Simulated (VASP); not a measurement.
A run of VASP 6.6.1 is set up as follows.

The input INCAR:

```
SYSTEM = SnAs
  PREC = Accurate
  ENCUT = 350
  EDIFF = 1E-7
  ISMEAR = 0
  SIGMA = 0.02
  LREAL = .False.
  LASPH = .True.
  NELM = 60
  ALGO = Normal
  ISIF = 2
  LWAVE = .False.
  LCHARG = .False.
  GGA = PS
```

The input KPOINTS:

```
Automatic mesh
0
Gamma
  8 8 8
  0 0 0
```

Contents of POSCAR:

```
SnAs
1.0
    0.0000000000      2.8405000000      2.8405000000
    2.8405000000      0.0000000000      2.8405000000
    2.8405000000      2.8405000000      0.0000000000
Sn As
1 1
Direct
    0.0000000000      0.0000000000      0.0000000000
    0.5000000000      0.5000000000      0.5000000000
```

Potentials or basis: VASP PAW PBE potentials, release 64 (Sn_d, As).

Run with:

```bash
$ cat potpaw_PBE.64/Sn_d/POTCAR potpaw_PBE.64/As/POTCAR > POTCAR
$ mpirun -np 1 vasp_std > vasp.out
```

(1) What does it give for the pressure?

(2) Estimate the band gap on the k mesh.

## Answers

(1) 1.1 GPa.

(2) none (metal or under the smearing width).

Caveat: the PAW data sets were made with another functional, which shifts forces and pressure a little.

Cost: the PBEsol single point behind this (2 atoms in its input) took 6.4 s on one MPI rank of Intel Xeon 6975P-C (Granite Rapids). The host was shared with other jobs.
